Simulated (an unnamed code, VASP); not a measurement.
## Cross-check of SnSe between VASP and the unnamed code

Aim: how closely do two programs agree when they are given the same cell, functional and k mesh? The cell is a member of a volume series, scaled by 0.98 from a relaxed one, so a pressure remains.

Calculated with the unnamed code; plane waves, with VASP 6.6.1 beside it; single point at r2SCAN with rVV10.

**1. The starting structure**

Symmetry: Pnma, No. 62, orthorhombic system. The conventional cell has a = 11.459 Å, b = 4.094 Å, c = 4.555 Å, α = 90.00°, β = 90.00°, γ = 90.00°. Nearest to Sn lie 3 Se at 2.74 to 2.75 Å. Se has 3 Sn at 2.74 to 2.75 Å nearest. Farther neighbours and most contacts between anions are not listed.

**2. VASP: single point, r2SCAN with rVV10**

With cell and atoms fixed, the geometry can't cause a difference; cores, projectors, grids and the points listed under the comparison can.

Lines of VASP's logs that name or quote its potential files are left out.

INCAR reads:

```
SYSTEM = SnSe
PREC = Accurate
ENCUT = 400
EDIFF = 1E-06
NELM = 100
ISMEAR = 0
SIGMA = 0.05
LREAL = .FALSE.
ALGO = Normal
METAGGA = R2SCAN
LUSE_VDW = .TRUE.
IVDW_NL = 2
BPARAM = 11.95
CPARAM = 0.0093
LASPH = .TRUE.
NBANDS = 49
LORBIT = 11
LWAVE = .FALSE.
LCHARG = .FALSE.
KPAR = 4
ISIF = 2
```

POSCAR reads:

```
SnSe
1.0
   11.4586047043      0.0000000000      0.0000000000
    0.0000000000      4.0944295767      0.0000000000
    0.0000000000      0.0000000000      4.5552893995
Sn Se
4 4
Direct
    0.6175420852      0.7500000000      0.3821711671
    0.8824579148      0.2500000000      0.8821711671
    0.3824579148      0.2500000000      0.6178288329
    0.1175420852      0.7500000000      0.1178288329
    0.1464903121      0.2500000000      0.5155170547
    0.6464903121      0.2500000000      0.9844829453
    0.3535096879      0.7500000000      0.0155170547
    0.8535096879      0.7500000000      0.4844829453
```

KPOINTS reads:

```
Automatic mesh
0
Gamma
3 7 6
0 0 0
```

The projector-augmented-wave data sets are Sn_d and Se (PBE family, release 64).

Command:

```
mpirun -np 4 vasp_std
```

Numbers of over 12 decimals in the logs are rounded to 6 here.

Output:

```text
[banner, memory and clock lines left out]
running    4 mpi-ranks, on    1 nodes
 distrk:  each k-point on    1 cores,    4 groups
 distr:  one band on    1 cores,    1 groups

 POSCAR found type information on POSCAR SnSe
 POSCAR found :  2 types and       8 ions
|                                                                             |
|               ----> ADVICE to this user running VASP <----                  |
|                                                                             |
|     You have switched on vdW-DFT.                                           |
|     This routine was written and supplied by Jiri Klimes. We recommend      |
|     that you carefully read and cite the following publications:            |
|       J. Klimes, D.R. Bowler, A. Michelides                                 |
|          J. Phys.: Cond Matt. 22 022201 (2010)                              |
|       J. Klimes, D.R. Bowler, A. Michelides                                 |
|          Phys. Rev. B. 83, 195131 (2011)                                    |
|     and references therein.                                                 |
|                                                                             |

|                                                                             |
|               ----> ADVICE to this user running VASP <----                  |
|                                                                             |
|     You enforced a specific xc type in the INCAR file but a different       |
|     [... a line on the potential file left out ...]
|     I HOPE YOU KNOW WHAT YOU ARE DOING!                                     |
|                                                                             |

 LDA part: xc-table for (None), standard interpolation
 POSCAR, INCAR and KPOINTS ok, starting setup
 FFT: planning ... GRIDC
 FFT: planning ... GRID_SOFT
 FFT: planning ... GRID
 WAVECAR not read
 entering main loop
       N       E                     dE             d eps       ncg     rms          rms(c)
Total rVV10 correction in eV:      1.9286578    88.0370346
Total rVV10 correction in eV:      1.9286578    88.0370346
Total rVV10 correction in eV:      1.9286578    88.0370346
Total rVV10 correction in eV:      1.9286578    88.0370346
DAV:   1     0.683495684532E+03    0.68350E+03   -0.32806E+04  3297   0.184E+03
DAV:   2    -0.326479289961E+02   -0.71614E+03   -0.69588E+03  3176   0.540E+02
DAV:   3    -0.162749434589E+03   -0.13010E+03   -0.12468E+03  3780   0.195E+02
DAV:   4    -0.170878941281E+03   -0.81295E+01   -0.79968E+01  3661   0.510E+01
DAV:   5    -0.171163497808E+03   -0.28456E+00   -0.28395E+00  3925   0.991E+00    0.791E+00
Total rVV10 correction in eV:      1.9534210    88.0370359
Total rVV10 correction in eV:      1.9534210    88.0370359
Total rVV10 correction in eV:      1.9534210    88.0370359
Total rVV10 correction in eV:      1.9534210    88.0370359
DAV:   6    -0.157712945115E+03    0.13451E+02   -0.42175E+00  4255   0.190E+01    0.535E+00
Total rVV10 correction in eV:      1.9857043    88.0370359
Total rVV10 correction in eV:      1.9857043    88.0370359
Total rVV10 correction in eV:      1.9857043    88.0370359
Total rVV10 correction in eV:      1.9857043    88.0370359
DAV:   7    -0.157760028811E+03   -0.47084E-01   -0.87837E-01  3976   0.399E+00    0.189E+00
Total rVV10 correction in eV:      1.9912760    88.0370359
Total rVV10 correction in eV:      1.9912760    88.0370359
Total rVV10 correction in eV:      1.9912760    88.0370359
Total rVV10 correction in eV:      1.9912760    88.0370359
DAV:   8    -0.157772805549E+03   -0.12777E-01   -0.42203E-02  3966   0.146E+00    0.601E-01
Total rVV10 correction in eV:      1.9938934    88.0370359
Total rVV10 correction in eV:      1.9938934    88.0370359
Total rVV10 correction in eV:      1.9938934    88.0370359
Total rVV10 correction in eV:      1.9938934    88.0370359
DAV:   9    -0.157776197528E+03   -0.33920E-02   -0.11240E-02  3637   0.433E-01    0.233E-01
Total rVV10 correction in eV:      1.9950857    88.0370359
Total rVV10 correction in eV:      1.9950857    88.0370359
Total rVV10 correction in eV:      1.9950857    88.0370359
Total rVV10 correction in eV:      1.9950857    88.0370359
DAV:  10    -0.157776460611E+03   -0.26308E-03   -0.12606E-03  4256   0.282E-01    0.982E-02
Total rVV10 correction in eV:      1.9960835    88.0370359
Total rVV10 correction in eV:      1.9960835    88.0370359
Total rVV10 correction in eV:      1.9960835    88.0370359
Total rVV10 correction in eV:      1.9960835    88.0370359
DAV:  11    -0.157776624130E+03   -0.16352E-03   -0.42741E-04  3898   0.110E-01    0.191E-02
Total rVV10 correction in eV:      1.9961472    88.0370359
Total rVV10 correction in eV:      1.9961472    88.0370359
Total rVV10 correction in eV:      1.9961472    88.0370359
Total rVV10 correction in eV:      1.9961472    88.0370359
DAV:  12    -0.157776628622E+03   -0.44919E-05   -0.44371E-05  4356   0.442E-02    0.131E-02
Total rVV10 correction in eV:      1.9963263    88.0370359
Total rVV10 correction in eV:      1.9963263    88.0370359
Total rVV10 correction in eV:      1.9963263    88.0370359
Total rVV10 correction in eV:      1.9963263    88.0370359
DAV:  13    -0.157776630335E+03   -0.17131E-05   -0.13570E-05  3531   0.205E-02    0.269E-03
Total rVV10 correction in eV:      1.9963132    88.0370359
Total rVV10 correction in eV:      1.9963132    88.0370359
Total rVV10 correction in eV:      1.9963132    88.0370359
Total rVV10 correction in eV:      1.9963132    88.0370359
DAV:  14    -0.157776629765E+03    0.56958E-06   -0.10281E-06  2105   0.726E-03
Total rVV10 correction in eV:      1.9963032    88.0370359
Total rVV10 correction in eV:      1.9963032    88.0370359
Total rVV10 correction in eV:      1.9963032    88.0370359
Total rVV10 correction in eV:      1.9963032    88.0370359
Total rVV10 correction in eV:      1.9963102    88.0370359
Total rVV10 correction in eV:      1.9963102    88.0370359
Total rVV10 correction in eV:      1.9963102    88.0370359
Total rVV10 correction in eV:      1.9963102    88.0370359
   1 F= -.15777663E+03 E0= -.15777663E+03  d E =-.391226E-14
```

From OUTCAR (step 2):

```text
ion  position               nearest neighbor table
   1  0.618  0.750  0.382-   8 2.74   6 2.75   6 2.75   3 3.55   3 3.55
   2  0.882  0.250  0.882-   6 2.74   8 2.75   8 2.75   4 3.55   4 3.55
   3  0.382  0.250  0.618-   5 2.74   7 2.75   7 2.75   1 3.55   1 3.55
   4  0.118  0.750  0.118-   7 2.74   5 2.75   5 2.75   2 3.55   2 3.55
   5  0.146  0.250  0.516-   3 2.74   4 2.75   4 2.75
   6  0.646  0.250  0.984-   2 2.74   1 2.75   1 2.75
   7  0.354  0.750  0.016-   4 2.74   3 2.75   3 2.75
   8  0.854  0.750  0.484-   1 2.74   2 2.75   2 2.75

  LATTYP: Found a simple orthorhombic cell.
 ALAT       =     4.0944295767
 B/A-ratio  =     1.1125577603
 C/A-ratio  =     2.7985839028

 Subroutine GETGRP returns: Found  8 space group operations
 (whereof  2 operations were pure point group operations)

The static configuration has the point symmetry S_2 .
 The point group associated with its full space group is D_2h.

 Found     32 irreducible k-points:

   k-points           NKPTS =     32   k-points in BZ     NKDIM =     32   number of bands    NBANDS=     49

   dimension x,y,z NGX =    80 NGY =   28 NGZ =   30
   dimension x,y,z NGXF=   160 NGYF=   56 NGZF=   60

   ENCUT  =  400.0 eV  29.40 Ry    5.42 a.u.  18.69  6.68  7.43*2*pi/ulx,y,z

   NELECT =      80.0000    total number of electrons

 k-points in reciprocal lattice and weights: Automatic mesh
   0.00000000  0.00000000  0.00000000       0.008
   0.33333333  0.00000000  0.00000000       0.016
   0.00000000  0.14285714  0.00000000       0.016
   0.33333333  0.14285714  0.00000000       0.032
   0.00000000  0.28571429  0.00000000       0.016
   0.33333333  0.28571429  0.00000000       0.032
   0.00000000  0.42857143  0.00000000       0.016
   0.33333333  0.42857143  0.00000000       0.032
   0.00000000  0.00000000  0.16666667       0.016
[...]
0.00000000  0.42857143  0.50000000       0.016
   0.33333333  0.42857143  0.50000000       0.032

 average (electrostatic) potential at core
       1-107.0928       2-107.0928       3-107.0928       4-107.0928       5 -57.1267
       6 -57.1267       7 -57.1267       8 -57.1267

 E-fermi :   5.5320

 k-point     1 :       0.0000    0.0000    0.0000
  band No.  band energies     occupation
    ...
     36       3.2100      2.00000
     37       3.5828      2.00000
     38       4.2421      2.00000
     39       4.4309      2.00000
     40       4.8891      2.00000
     41       6.2673      0.00000
     42       8.2717      0.00000
     43       8.3134      0.00000
     44       8.4067      0.00000
     45       8.6356      0.00000
    ...

 k-point     2 :       0.3333    0.0000    0.0000
  band No.  band energies     occupation
    ...
     36       3.1605      2.00000
     37       3.3860      2.00000
     38       3.4588      2.00000
     39       4.5865      2.00000
     40       4.8150      2.00000
     41       7.3886      0.00000
     42       8.0261      0.00000
     43       8.1205      0.00000
     44       8.4122      0.00000
     45       9.0321      0.00000
    ...

 k-point     3 :       0.0000    0.1429    0.0000
  band No.  band energies     occupation
    ...
     36       3.2739      2.00000
     37       3.4535      2.00000
     38       4.4545      2.00000
     39       4.5774      2.00000
     40       4.7964      2.00000
     41       6.4322      0.00000
     42       7.6245      0.00000
     43       8.3526      0.00000
     44       8.5910      0.00000
     45       8.7176      0.00000
    ...

  Total        1.5343656      1.5487808      1.4192411      0.0000000      0.0000000      0.0000000
  in kB       11.5026610     11.6107273     10.6396084      0.0000000      0.0000000      0.0000000
  external PRESSURE =      11.2509989 kB  Pullay stress =       0.0000000 kB

  energy-cutoff  :      400.00
  volume of cell :      213.72
      direct lattice vectors                 reciprocal lattice vectors
    11.458604704  0.000000000  0.000000000     0.087270660  0.000000000  0.000000000
     0.000000000  4.094429577  0.000000000     0.000000000  0.244234265  0.000000000
     0.000000000  0.000000000  4.555289400     0.000000000  0.000000000  0.219525021

 POSITION                                       TOTAL-FORCE (eV/Angst)
 -----------------------------------------------------------------------------------
      7.07617      3.07082      1.74090        -0.099706     -0.000000      0.087994
     10.11174      1.02361      4.01854         0.099706     -0.000000      0.087994
      4.38243      1.02361      2.81439         0.099706     -0.000000     -0.087994
      1.34687      3.07082      0.53674        -0.099706      0.000000     -0.087994
      1.67857      1.02361      2.34833        -0.062209     -0.000000      0.071953
      7.40788      1.02361      4.48460        -0.062209     -0.000000     -0.071953
      4.05073      3.07082      0.07068         0.062209      0.000000      0.071953
      9.78003      3.07082      2.20696         0.062209      0.000000     -0.071953
 -----------------------------------------------------------------------------------
    total drift:                               -0.000000     -0.000000      0.000000

  FREE ENERGIE OF THE ION-ELECTRON SYSTEM (eV)
  ---------------------------------------------------
  free  energy   TOTEN  =      -157.7766297653 eV

  energy  without entropy=     -157.7766297653  energy(sigma->0) =     -157.77662977

 total charge
# of ion       s       p       d       tot
------------------------------------------
    1        1.312   0.799   9.995  12.106
    2        1.312   0.799   9.995  12.106
    3        1.312   0.799   9.995  12.106
    4        1.312   0.799   9.995  12.106
    5        1.466   2.386   0.026   3.879
    6        1.466   2.386   0.026   3.879
    7        1.466   2.386   0.026   3.879
    8        1.466   2.386   0.026   3.879
--------------------------------------------------
tot         11.112  12.742  40.087  63.941

[... 3 further parts left out ...]
```

The scan keeps the cell's shape and the fractional positions fixed.

**3. The unnamed code: single point, r2SCAN with rVV10**

The unnamed code runs on its default PAW (the set named soft_2) files.

The same cell, functional, mesh and smearing now go to the unnamed code, which takes its cutoff from its data sets.

input.yaml reads:

```yaml
crystal:
  lattice:
    - [11.4586047043, 0.0, 0.0]
    - [0.0, 4.0944295767, 0.0]
    - [0.0, 0.0, 4.5552893995]
  atoms:
    - { symbol: Sn, position: [0.6175420852, 0.75, 0.3821711671] }
    - { symbol: Sn, position: [0.8824579148, 0.25, 0.8821711671] }
    - { symbol: Sn, position: [0.3824579148, 0.25, 0.6178288329] }
    - { symbol: Sn, position: [0.1175420852, 0.75, 0.1178288329] }
    - { symbol: Se, position: [0.1464903121, 0.25, 0.5155170547] }
    - { symbol: Se, position: [0.6464903121, 0.25, 0.9844829453] }
    - { symbol: Se, position: [0.3535096879, 0.75, 0.0155170547] }
    - { symbol: Se, position: [0.8535096879, 0.75, 0.4844829453] }
hamiltonian:
  xc: r2scan
  pseudopotentials: { kind: paw }
  dispersion: rvv10
kpoints:
  mp_grid: { grid: [3, 7, 6] }
scf:
  occupations: { method: gaussian, width: 0.05 }
  n_extra_bands: 6
output:
  forces: true
  stress: true
  eigenvalues: true
```

Command:

```
dft run input.yaml --threads 4 --pin off --max-ram 9216MiB --backend cpu --events-out ev --progress --plain --runs-dir out
```

Output:

```text
scf.n_extra_bands = 6 over 60 filled bands (N_el = 120.0): the run solves 66 bands
Engine: dft, aarch64-unknown-linux-gnu
Pseudopotentials: kind: paw
Pseudopotential: Sn, paw, valence charge 14, recommended cutoff 500 eV (meta_gga), Sn.paw
Pseudopotential: Se, paw, valence charge 16, recommended cutoff 500 eV (meta_gga), Se.paw
Functional definition: r2SCAN+rVV10
  parameter k0 = 0.174
  parameter k1 = 0.065
  parameter a1 = 4.9479
  exchange = r2scan_x(k0 = k0, k1 = k1, a1 = a1)
  correlation = r2scan_c + rvv10(11.95, 0.0093)
Crystal: 8 atoms, lattice volume = 213.718 Å³
Basis set: ecut = 500 eV, 5419 PW (Γ), exchange–correlation on 384×144×160 points (64 copies of the dense FFT grid, shifted against one another)
Bands: 66, of which v1, the nominal top of the filled ones, is band 60 counted from 1 (59 counted from 0)
Symmetry: 8 space group operations
Space group: Pnma (ITA 62), of the structure as read, at distance tolerance 6.0e-5 Å
k-points: 32 of 126
Non-local potential: Sn, projectors of the file, l = 0: 2, l = 1: 2, l = 2: 2, l = 3: 2
Non-local potential: Se, projectors of the file, l = 0: 2, l = 1: 2, l = 2: 3, l = 3: 1
PAW form: soft (Blöchl's): semilocal exchange-correlation on the pseudo side does not see the compensation charge
rVV10 density: all electrons in the spheres
PAW frozen core: Sn, regenerated for the run's functional (the file was generated under x = pbe(κ = 0.804, μ = 0.219515), c = pbe(β = 0.066725))
PAW frozen core: Se, regenerated for the run's functional (the file was generated under x = pbe(κ = 0.804, μ = 0.219515), c = pbe(β = 0.066725))
PAW one-centre angular grid: Sn, 590 points (default); XC on 249 of its mesh's 2787 points in the sphere
PAW one-centre angular grid: Se, 590 points (default); XC on 160 Gauss nodes
Initial density: superposition of atomic densities (neutral atoms: chi_scale 0, normalization atom), corrected by the library's trained network
Initial wavefunctions: pseudopotential atomic-orbital guess
Functional: x = r2scan, c = r2scan + rvv10(b = 11.95, C = 0.0093); τ floored in thin density (d = 2e-4 eV/Å³)
SCF iter   1: F=—  HF=-46057.764845 eV  |F-HF|=—  |Δ(HF+E_count)|=         —  Δρ=4.84e-3  dr2=4.94e-2  dr2_τ=1.48e-2  ethr=1.77e-3  ⟨swp⟩=6.2  Hψ=8055  notcnv=0
preconditioner: auto → Resta (q_TF=auto, 2.478 Å⁻¹)  ε∞=2.9  [insulator: Δε(μ)=0.934 eV  Ē_g=16.453 eV  σ=0.050 eV  W_gap=1.00  n_scr=56 (ndim 8)  ℏωp=22.7 eV  f_vac=0.001  D(μ)=0.00/eV (n_scr^D=0)  ε∞_Penn≈2.9]
SCF iter   2: F=—  HF=-46057.815546 eV  |F-HF|=—  |Δ(HF+E_count)|=   5.07e-2  Δρ=2.46e-3  dr2=1.26e-2  dr2_τ=3.09e-4  ethr=4.12e-5  ⟨swp⟩=3.0  Hψ=4624  notcnv=0  defer=53
SCF iter   3: F=—  HF=-46057.817888 eV  |F-HF|=—  |Δ(HF+E_count)|=   2.34e-3  Δρ=7.79e-4  dr2=9.04e-4  dr2_τ=2.44e-5  ethr=1.05e-5  ⟨swp⟩=2.0  Hψ=2571  notcnv=0  defer=53
SCF iter   4: F=—  HF=-46057.818224 eV  |F-HF|=—  |Δ(HF+E_count)|=   3.36e-4  Δρ=1.86e-4  dr2=6.03e-5  dr2_τ=1.67e-6  ethr=7.53e-7  ⟨swp⟩=2.0  Hψ=3083  notcnv=0  defer=53
SCF iter   5: F=—  HF=-46057.818255 eV  |F-HF|=—  |Δ(HF+E_count)|=   3.16e-5  Δρ=4.78e-5  dr2=6.95e-6  dr2_τ=2.42e-7  ethr=5.02e-8  ⟨swp⟩=2.1  Hψ=2739  notcnv=0  defer=53
SCF iter   6: F=—  HF=-46057.818256 eV  |F-HF|=—  |Δ(HF+E_count)|=   5.55e-7  Δρ=1.46e-5  dr2=5.00e-7  dr2_τ=2.83e-8  ethr=5.79e-9  ⟨swp⟩=2.2  Hψ=3888  notcnv=0  defer=53
SCF iter   7: F=-46057.818256 eV  HF=-46057.818256 eV  |F-HF|=3.81e-8  |Δ(HF+E_count)|=   3.89e-7  Δρ=4.76e-6  dr2=4.14e-8  dr2_τ=1.05e-9  ethr=8.33e-11  ⟨swp⟩=9.9  Hψ=10827  notcnv=0
SCF 1 converged in 7 iterations: F = -46057.818256 eV  dr2 = 4.14e-8
  greatest PAW one-centre occupation: 1.000 electrons in one spin orbital (limit 2), on the Se atom at site 6 (counted from 0), in its partial waves of l = 2
SCF converged after 7 iterations
Free energy (F): -46057.818256 eV
Harris-Foulkes:  -46057.818256 eV  (|F-HF|=3.81e-8)
Internal energy: -46057.818256 eV  (E = F + TS)
E sigma→0 (E₀):  -46057.818256 eV
Fermi energy:    9.310930 eV
--- Per-component energies (eV) ---
  E_band       = -1972.539550
  E_kinetic    = 1217.931539
  E_local      = -13353.374287  (includes V_loc(G=0)·N_el)
  E_nonlocal   = -2514.212369
  E_hartree    = 7041.009321
  E_xc         = -1883.338765
  E_vxc        = -841.645467  (∫ρ·V_xc dr)
  E_paw        = -24325.912179  (= ΣΔE_a)
  E_vpaw       = -609.937108  (= ΣTr[D̂ρ^β])
  E_aug_tail   = -0.000835  (compensation charges beyond the density's cutoff)
  E_vtau       = 46.677956  (kinetic-family band-sum trace: ∫τ·v_τ [+ j·A + Jᵃ·Aᵃ] dr)
  E_ewald      = -12235.802879
  E_core_change = -4.117802  (= ΣΔE_core)
  E_smearing   = -0.000000  (= −TS)
  E_closure    = -0.000000  (closes the sum)
  Σ components = -46057.818256   (vs F -46057.818256, Δ=0.00e0)
--- Forces (eV/Å), atoms counted from 1 ---
  atom   1  Sn    -0.08059391     0.00000000     0.07007503
  atom   2  Sn     0.08059391     0.00000000     0.07007503
  atom   3  Sn     0.08059391     0.00000000    -0.07007503
  atom   4  Sn    -0.08059391     0.00000000    -0.07007503
  atom   5  Se    -0.05167590     0.00000000     0.05556701
  atom   6  Se    -0.05167590     0.00000000    -0.05556701
  atom   7  Se     0.05167590     0.00000000     0.05556701
  atom   8  Se     0.05167590     0.00000000    -0.05556701
  max |Σ_I F_I| component: 2.78e-17 eV/Å
--- Stress (GPa, compression-positive) ---
        1.009572       0.000000       0.000000
        0.000000       1.034043       0.000000
        0.000000       0.000000       0.924602
  P = ⅓ Tr σ = 0.9894 GPa (9.894 kbar)
--- Band table (eV; the first three rows and the last of 32) ---
  k-point 0: bands = [... 56 lower, 7.1438, 7.7913, 7.9817, 8.4405, 9.8284, 11.8419, 11.8765, 11.9759, ... 2 higher]
  k-point 1: bands = [... 56 lower, 7.1688, 7.6594, 8.2678, 8.4236, 9.9575, 11.0170, 11.8595, 11.8966, ... 2 higher]
  k-point 2: bands = [... 56 lower, 7.4695, 8.3156, 8.3296, 8.8321, 10.1223, 10.5995, 10.6898, 11.0537, ... 2 higher]
  k-point 31: bands = [... 56 lower, 6.9115, 6.9115, 7.4424, 7.4424, 11.3911, 11.3911, 11.9734, 11.9734, ... 2 higher]
```

The job ended after 23 s (4 threads of Arm Neoverse V1, shared host; peak memory 1.5 GiB).

The column dr2 measures how far the density is from self-consistency, as an energy; F and HF (Harris–Foulkes) agree once it is small.

The run ends at a pressure of 0.99 GPa, with forces up to 0.11 eV/Å.

[end of part 1 of 2]

[Lines on the potential files, build, host, timing and source positions are cut from VASP's logs without a mark.]

[Logs are printed without paths, hosts, clocks, repeated set-up lines and the standing remarks that a program may print on its own settings, such as how far it seeks lower states.]

[Hosts, paths, dates, database ids (printed as entryN), source tags and the programs' standing remarks are cut or masked in the printed files.]
